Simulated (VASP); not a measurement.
# MgBe4Cu (F-43m) in VASP: relaxation of volume and atoms at fixed shape with PBEsol

Aim: the relaxation of volume and atoms at fixed shape of MgBe4Cu with PBEsol.

Everything below comes from runs of VASP 6.6.1. Logs are shortened: lines on timing, memory, paths and dates and some standing lists are left out, and cuts for length are marked.

### 1 The cell of the first run

Symmetry: F-43m, No. 216, cubic system. The conventional cell has a = 6.247 Å, b = 6.247 Å, c = 6.247 Å, α = 90.00°, β = 90.00°, γ = 90.00°. Within 3.4 Å of Mg (site symmetry -43m) lie 12 Be at 2.59 Å and 4 Cu at 2.71 Å. Within 2.9 Å of Be (site symmetry 3m) lie 6 Be at 2.18 to 2.23 Å and 3 Cu at 2.59 Å and 3 Mg at 2.59 Å. Within 3.4 Å of Cu (site symmetry -43m) lie 12 Be at 2.59 Å and 4 Mg at 2.71 Å.

### 2 Relaxation of volume and atoms at fixed shape, PBEsol

The input, INCAR:

```
ALGO     = Normal         # electronic algorithm
EDIFF    = 1E-7           # SCF threshold, eV
EDIFFG   = -0.02          # ionic threshold
ENCUT    = 600            # plane-wave cutoff, eV
GGA      = PS             # functional
GGA_COMPAT= F            
IBRION   = 2              # ionic algorithm
ISIF     = 8              # what is computed and relaxed
ISMEAR   = 1              # smearing method
LASPH    = T              # aspherical terms in the spheres
LCHARG   = F              # write CHGCAR
LREAL    = F              # projectors in reciprocal space
LWAVE    = F              # write WAVECAR
NELM     = 120            # most SCF steps
NELMIN   = 4            
NSW      = 60             # ionic steps
PREC     = Accurate       # precision mode
SIGMA    = 0.15           # smearing width, eV
```

The input, KPOINTS:

```
k-points
0
Gamma
  7 7 7
```

The input, POSCAR:

```
MgBe4Cu
1.0
    0.0000000000      3.1237420000      3.1237420000
    3.1237420000      0.0000000000      3.1237420000
    3.1237420000      3.1237420000      0.0000000000
Mg Be Cu
1 4 1
Direct
    0.0000000000      0.0000000000      0.0000000000
    0.3764480000      0.3764480000      0.3764480000
    0.8706560000      0.3764480000      0.3764480000
    0.3764480000      0.3764480000      0.8706560000
    0.3764480000      0.8706560000      0.3764480000
    0.7500000000      0.7500000000      0.7500000000
```

Potentials or basis: VASP PAW PBE potentials, release 64 (Mg, Be, Cu).

The run is started by

```
$ cat potpaw_PBE.64/Mg/POTCAR potpaw_PBE.64/Be/POTCAR potpaw_PBE.64/Cu/POTCAR > POTCAR
$ mpirun -np 1 vasp_std > vasp.out
```

OUTCAR:

```text
EDIFF = 1E-7
   EDIFFG = -0.02
   ENCUT = 600
   GGA = PS
   IBRION = 2
   ISIF = 8
   ISMEAR = 1
   LASPH = T
   LREAL = F
   NELM = 120
   NELMIN = 4
   NSW = 60
   PREC = Accurate

 ion  position               nearest neighbor table
   1  0.000  0.000  0.000-   3 2.59   5 2.59   3 2.59   4 2.59   4 2.59   5 2.59   2 2.59   2 2.59
                             2 2.59   3 2.59   4 2.59   5 2.59   6 2.71   6 2.71   6 2.71   6 2.71
   2  0.376  0.376  0.376-   3 2.18   4 2.18   5 2.18   4 2.23   5 2.23   3 2.23   6 2.59   6 2.59
                             6 2.59   1 2.59   1 2.59   1 2.59
   3  0.871  0.376  0.376-   2 2.18   4 2.18   5 2.18   2 2.23   4 2.23   5 2.23   6 2.59   6 2.59
                             6 2.59   1 2.59   1 2.59   1 2.59
   4  0.376  0.376  0.871-   2 2.18   3 2.18   5 2.18   2 2.23   5 2.23   3 2.23   6 2.59   6 2.59
                             6 2.59   1 2.59   1 2.59   1 2.59
   5  0.376  0.871  0.376-   2 2.18   3 2.18   4 2.18   4 2.23   2 2.23   3 2.23   6 2.59   6 2.59
                             6 2.59   1 2.59   1 2.59   1 2.59
   6  0.750  0.750  0.750-   3 2.59   4 2.59   5 2.59   2 2.59   2 2.59   2 2.59   5 2.59   3 2.59
                             5 2.59   4 2.59   4 2.59   3 2.59   1 2.71   1 2.71   1 2.71   1 2.71

  LATTYP: Found a face centered cubic cell.
 ALAT       =     6.2474840000

  Lattice vectors:

 A1 = (   0.0000000000,   3.1237420000,   3.1237420000)
 A2 = (   3.1237420000,   0.0000000000,   3.1237420000)
 A3 = (   3.1237420000,   3.1237420000,   0.0000000000)

Analysis of symmetry for initial positions (statically):
=====================================================================
 Subroutine PRICEL returns:
 Original cell was already a primitive cell.

 Routine SETGRP: Setting up the symmetry group for a
 face centered cubic supercell.

 Subroutine GETGRP returns: Found 24 space group operations
 (whereof 24 operations were pure point group operations)
 out of a pool of 48 trial point group operations.

The static configuration has the point symmetry T_d .

Analysis of symmetry for dynamics (positions and initial velocities):
=====================================================================
 Subroutine PRICEL returns:
 Original cell was already a primitive cell.

 Routine SETGRP: Setting up the symmetry group for a
 face centered cubic supercell.

 Subroutine GETGRP returns: Found 24 space group operations
 (whereof 24 operations were pure point group operations)
 out of a pool of 48 trial point group operations.

The dynamic configuration has the point symmetry T_d .

 Subroutine INISYM returns: Found 24 space group operations
 (whereof 24 operations are pure point group operations),
 and found     1 'primitive' translations

----------------------------------------------------------------------------------------

                                     Primitive cell

  volume of cell :      60.9615

  direct lattice vectors                    reciprocal lattice vectors
     0.000000000  3.123742000  3.123742000    -0.160064436  0.160064436  0.160064436
     3.123742000  0.000000000  3.123742000     0.160064436 -0.160064436  0.160064436
     3.123742000  3.123742000  0.000000000     0.160064436  0.160064436 -0.160064436

  length of vectors
     4.417638302  4.417638302  4.417638302     0.277239735  0.277239735  0.277239735

  position of ions in fractional coordinates (direct lattice)
     0.000000000  0.000000000  0.000000000
     0.376448000  0.376448000  0.376448000
     0.870656000  0.376448000  0.376448000
     0.376448000  0.376448000  0.870656000
     0.376448000  0.870656000  0.376448000
     0.750000000  0.750000000  0.750000000

  ion indices of the primitive-cell ions
   primitive index   ion index
                 1           1
                 2           2
                 3           3
                 4           4
                 5           5
                 6           6

----------------------------------------------------------------------------------------

 KPOINTS: k-points

Automatic generation of k-mesh.
 Grid dimensions read from file:
 generate k-points for:    7    7    7

 Generating k-lattice:

  Cartesian coordinates                     Fractional coordinates (reciprocal lattice)
    -0.022866348  0.022866348  0.022866348     0.142857143  0.000000000  0.000000000
[... 60 lines left out ...]
   ISIF   =      8    stress and relaxation
   ISYM   =      2    0-nonsym 1-usesym 2-fastsym
   POTIM  = 0.5000    time-step for ionic-motion
   TEBEG  =    0.0;   TEEND  =   0.0 temperature during run
   PSTRESS=    0.0 pullay stress
   NELECT =      21.0000    total number of electrons
   NUPDOWN=      -1.0000    fix difference up-down
   EMIN   =  10.00;   EMAX   =-10.00  energy-range for DOS
   EFERMI =   0.00;   METHOD = LEGACY
   ISMEAR =     1;   SIGMA  =   0.15  broadening in eV -4-tet -1-fermi 0-gaus
   EFERMI_NEDOS =   21; number of points for ismear=-14 and -15
   IALGO  =     38    algorithm
   IMIX   =      4    mixing-type and parameters
     AMIX     =   0.40;   BMIX     =  1.00
     AMIX_MAG =   1.60;   BMIX_MAG =  1.00
  volume/ion in A,a.u.               =      10.16        68.56
  Fermi-wavevector in a.u.,A,eV,Ry     =   1.147615  2.168677 17.919139  1.317020
  Thomas-Fermi vector in A             =   2.284294
   LORBIT       =      0    0 simple, 1 ext, 2 COOP (PROOUT), +10 PAW based schemes
   GGA     = PS    functional components
   LHFCALC =     F    Hartree Fock is set to
   AEXX    =    0.0000 exact exchange contribution
   IVDW    =     0    specifies the selected vdW correction
   LEPSILON=     F    determine dielectric tensor
   LRPA    =     F    only Hartree local field effects (RPA)
 conjugate gradient relaxation of ions
 non-spin polarized calculation
 Methfessel and Paxton  Order N= 1 SIGMA  =   0.15
  energy-cutoff  :      600.00
  volume of cell :       60.96
 maximum number of plane-waves:      2085
   NGX = 17   NGY = 17   NGZ = 17

--------------------------------------- Ionic step        1  -------------------------------------------

 number of electron      20.9999988 magnetization

 Free energy of the ion-electron system (eV)
  ---------------------------------------------------
  ext. energy  EPLUGINS =         0.00000000
  ---------------------------------------------------
  free energy    TOTEN  =       -22.12095979 eV

  energy without entropy =      -22.11250072  energy(sigma->0) =      -22.11814010

------------------------ aborting loop because EDIFF is reached ----------------------------------------

  FORCE on cell =-STRESS in cart. coord.  units (eV):
  Direction    XX          YY          ZZ          XY          YZ          ZX
  --------------------------------------------------------------------------------------
  -------------------------------------------------------------------------------------
  Total       -0.5600780     -0.5600780     -0.5600780      0.0000000      0.0000000      0.0000000
  in kB      -14.7198576    -14.7198576    -14.7198576      0.0000000      0.0000000      0.0000000
  external PRESSURE =     -14.7198576 kB  Pullay stress =       0.0000000 kB

 VOLUME and BASIS-vectors are now :
 -----------------------------------------------------------------------------
  energy-cutoff  :      600.00
  volume of cell :       60.96
      direct lattice vectors                 reciprocal lattice vectors
     0.000000000  3.123742000  3.123742000    -0.160064436  0.160064436  0.160064436
     3.123742000  0.000000000  3.123742000     0.160064436 -0.160064436  0.160064436
     3.123742000  3.123742000  0.000000000     0.160064436  0.160064436 -0.160064436

 POSITION                                       TOTAL-FORCE (eV/Angst)
 -----------------------------------------------------------------------------------
      0.00000      0.00000      0.00000        -0.000000     -0.000000     -0.000000
      2.35185      2.35185      2.35185        -0.017022     -0.017022     -0.017022
      2.35185      3.89563      3.89563        -0.017022      0.017022      0.017022
      3.89563      3.89563      2.35185         0.017022      0.017022     -0.017022
      3.89563      2.35185      3.89563         0.017022     -0.017022      0.017022
      4.68561      4.68561      4.68561         0.000000     -0.000000      0.000000
 -----------------------------------------------------------------------------------
    total drift:                                0.000000      0.000000      0.000000

  FREE ENERGIE OF THE ION-ELECTRON SYSTEM (eV)
  ---------------------------------------------------
  free  energy   TOTEN  =       -22.1209597923 eV

  energy  without entropy=      -22.1125007200  energy(sigma->0) =      -22.11814010

--------------------------------------- Ionic step        2  -------------------------------------------

 number of electron      20.9999992 magnetization

 Free energy of the ion-electron system (eV)
  ---------------------------------------------------
  ext. energy  EPLUGINS =         0.00000000
  ---------------------------------------------------
  free energy    TOTEN  =       -22.12515410 eV

  energy without entropy =      -22.11704624  energy(sigma->0) =      -22.12245148

 E-fermi :   6.4248     XC(G=0): -10.8267

 val. band max:        6.4205481652   @ k =   0.4286   0.1429   0.0000
 cond. band min:       6.4573636643   @ k =   0.4286   0.0000   0.0000
 fundamental gap:      0.0368154991
 Fermi energy:         6.4248421698

 k-point     1 :       0.0000    0.0000    0.0000
  band No.  band energies     occupation
      1      -3.8755      2.00000
      2       1.9163      2.00000
      3       1.9163      2.00000
      4       1.9163      2.00000
      5       2.1541      2.00000
      6       2.1541      2.00000
      7       2.7978      2.00000
      8       4.9299      2.00000
      9       4.9299      2.00000
     10       4.9299      2.00000
     11       8.4744     -0.00000
     12       8.4842     -0.00000
     13       8.4846     -0.00000
     14       8.4846     -0.00000
[... 309 lines left out ...]
      1      -0.6509      2.00000
      2      -0.2806      2.00000
      3       0.0650      2.00000
      4       1.1618      2.00000
      5       2.2678      2.00000
      6       2.4101      2.00000
      7       2.5199      2.00000
      8       2.6131      2.00000
      9       2.9123      2.00000
     10       4.8857      2.00000
     11       6.3708      1.56772
     12       8.3053     -0.00000
     13       8.5247     -0.00000
     14      11.2747      0.00000

------------------------ aborting loop because EDIFF is reached ----------------------------------------

  FORCE on cell =-STRESS in cart. coord.  units (eV):
  Direction    XX          YY          ZZ          XY          YZ          ZX
  --------------------------------------------------------------------------------------
  -------------------------------------------------------------------------------------
  Total       -0.0291176     -0.0291176     -0.0291176      0.0000000      0.0000000     -0.0000000
  in kB       -0.7756952     -0.7756952     -0.7756952      0.0000000      0.0000000     -0.0000000
  external PRESSURE =      -0.7756952 kB  Pullay stress =       0.0000000 kB

 VOLUME and BASIS-vectors are now :
 -----------------------------------------------------------------------------
  energy-cutoff  :      600.00
  volume of cell :       60.14
      direct lattice vectors                 reciprocal lattice vectors
     0.000000000  3.109674932  3.109674932    -0.160788510  0.160788510  0.160788510
     3.109674932  0.000000000  3.109674932     0.160788510 -0.160788510  0.160788510
     3.109674932  3.109674932  0.000000000     0.160788510  0.160788510 -0.160788510

 POSITION                                       TOTAL-FORCE (eV/Angst)
 -----------------------------------------------------------------------------------
      3.10967      6.21935      3.10967        -0.000000     -0.000000     -0.000000
      2.34044      2.34044      2.34044        -0.003669     -0.003669     -0.003669
      2.34044      3.87891      3.87891        -0.003669      0.003669      0.003669
      3.87891      3.87891      2.34044         0.003669      0.003669     -0.003669
      3.87891      2.34044      3.87891         0.003669     -0.003669      0.003669
      4.66451      4.66451      4.66451        -0.000000     -0.000000     -0.000000
 -----------------------------------------------------------------------------------
    total drift:                               -0.000000     -0.000000      0.000000

  FREE ENERGIE OF THE ION-ELECTRON SYSTEM (eV)
  ---------------------------------------------------
  free  energy   TOTEN  =       -22.1251541038 eV

  energy  without entropy=      -22.1170462440  energy(sigma->0) =      -22.12245148

 reached required accuracy - stopping structural energy minimisation
```

Wall time 97 s (1 thread of Intel Xeon (Emerald Rapids), shared host); peak memory 0.23 GiB.

What came out:

| Property | Result |
| --- | --- |
| Free energy | -22.1252 eV |
| Relaxed volume | 10.02 Å³/atom |
| Relaxed cell | a = 4.398 Å, b = 4.398 Å, c = 4.398 Å, α = 60.00°, β = 60.00°, γ = 60.00° |
| Space group after relaxing (to 0.1 Å) | F-43m (No. 216) |
| Energy gained by relaxing | 0.7 meV/atom |
| Ionic steps | 2 |
| Pressure after relaxing | -0.1 GPa |
| Largest force after relaxing | 0.006 eV/Å |
| Band gap on the k mesh | zero (an odd number of electrons rules out a gap without spin polarisation) |

Forces on the atoms (eV/Å):
```
Mg   0.000  0.000  0.000
Be  -0.004 -0.004 -0.004
Be  -0.004  0.004  0.004
Be   0.004  0.004 -0.004
Be   0.004 -0.004  0.004
Cu   0.000  0.000  0.000
```

Step by step:
```tsv
step	energy change (eV)	largest force (eV/Å)	pressure (GPa)	volume (Å³)
1	0.0000	0.0295	-1.47	60.96
2	-0.0042	0.0064	-0.08	60.14
```

Final structure:
```xyz
6
Lattice="0.0000 3.1097 3.1097 3.1097 0.0000 3.1097 3.1097 3.1097 0.0000" Properties=species:S:1:pos:R:3 pbc="T T T"
Mg    3.1097    6.2193    3.1097
Be    2.3404    2.3404    2.3404
Be    2.3404    3.8789    3.8789
Be    3.8789    3.8789    2.3404
Be    3.8789    2.3404    3.8789
Cu    4.6645    4.6645    4.6645
```

Caveat: the PAW data sets were made with another functional, which shifts forces and pressure a little.

The gap in the log of VASP goes by the Fermi energy; the results here count the filled bands.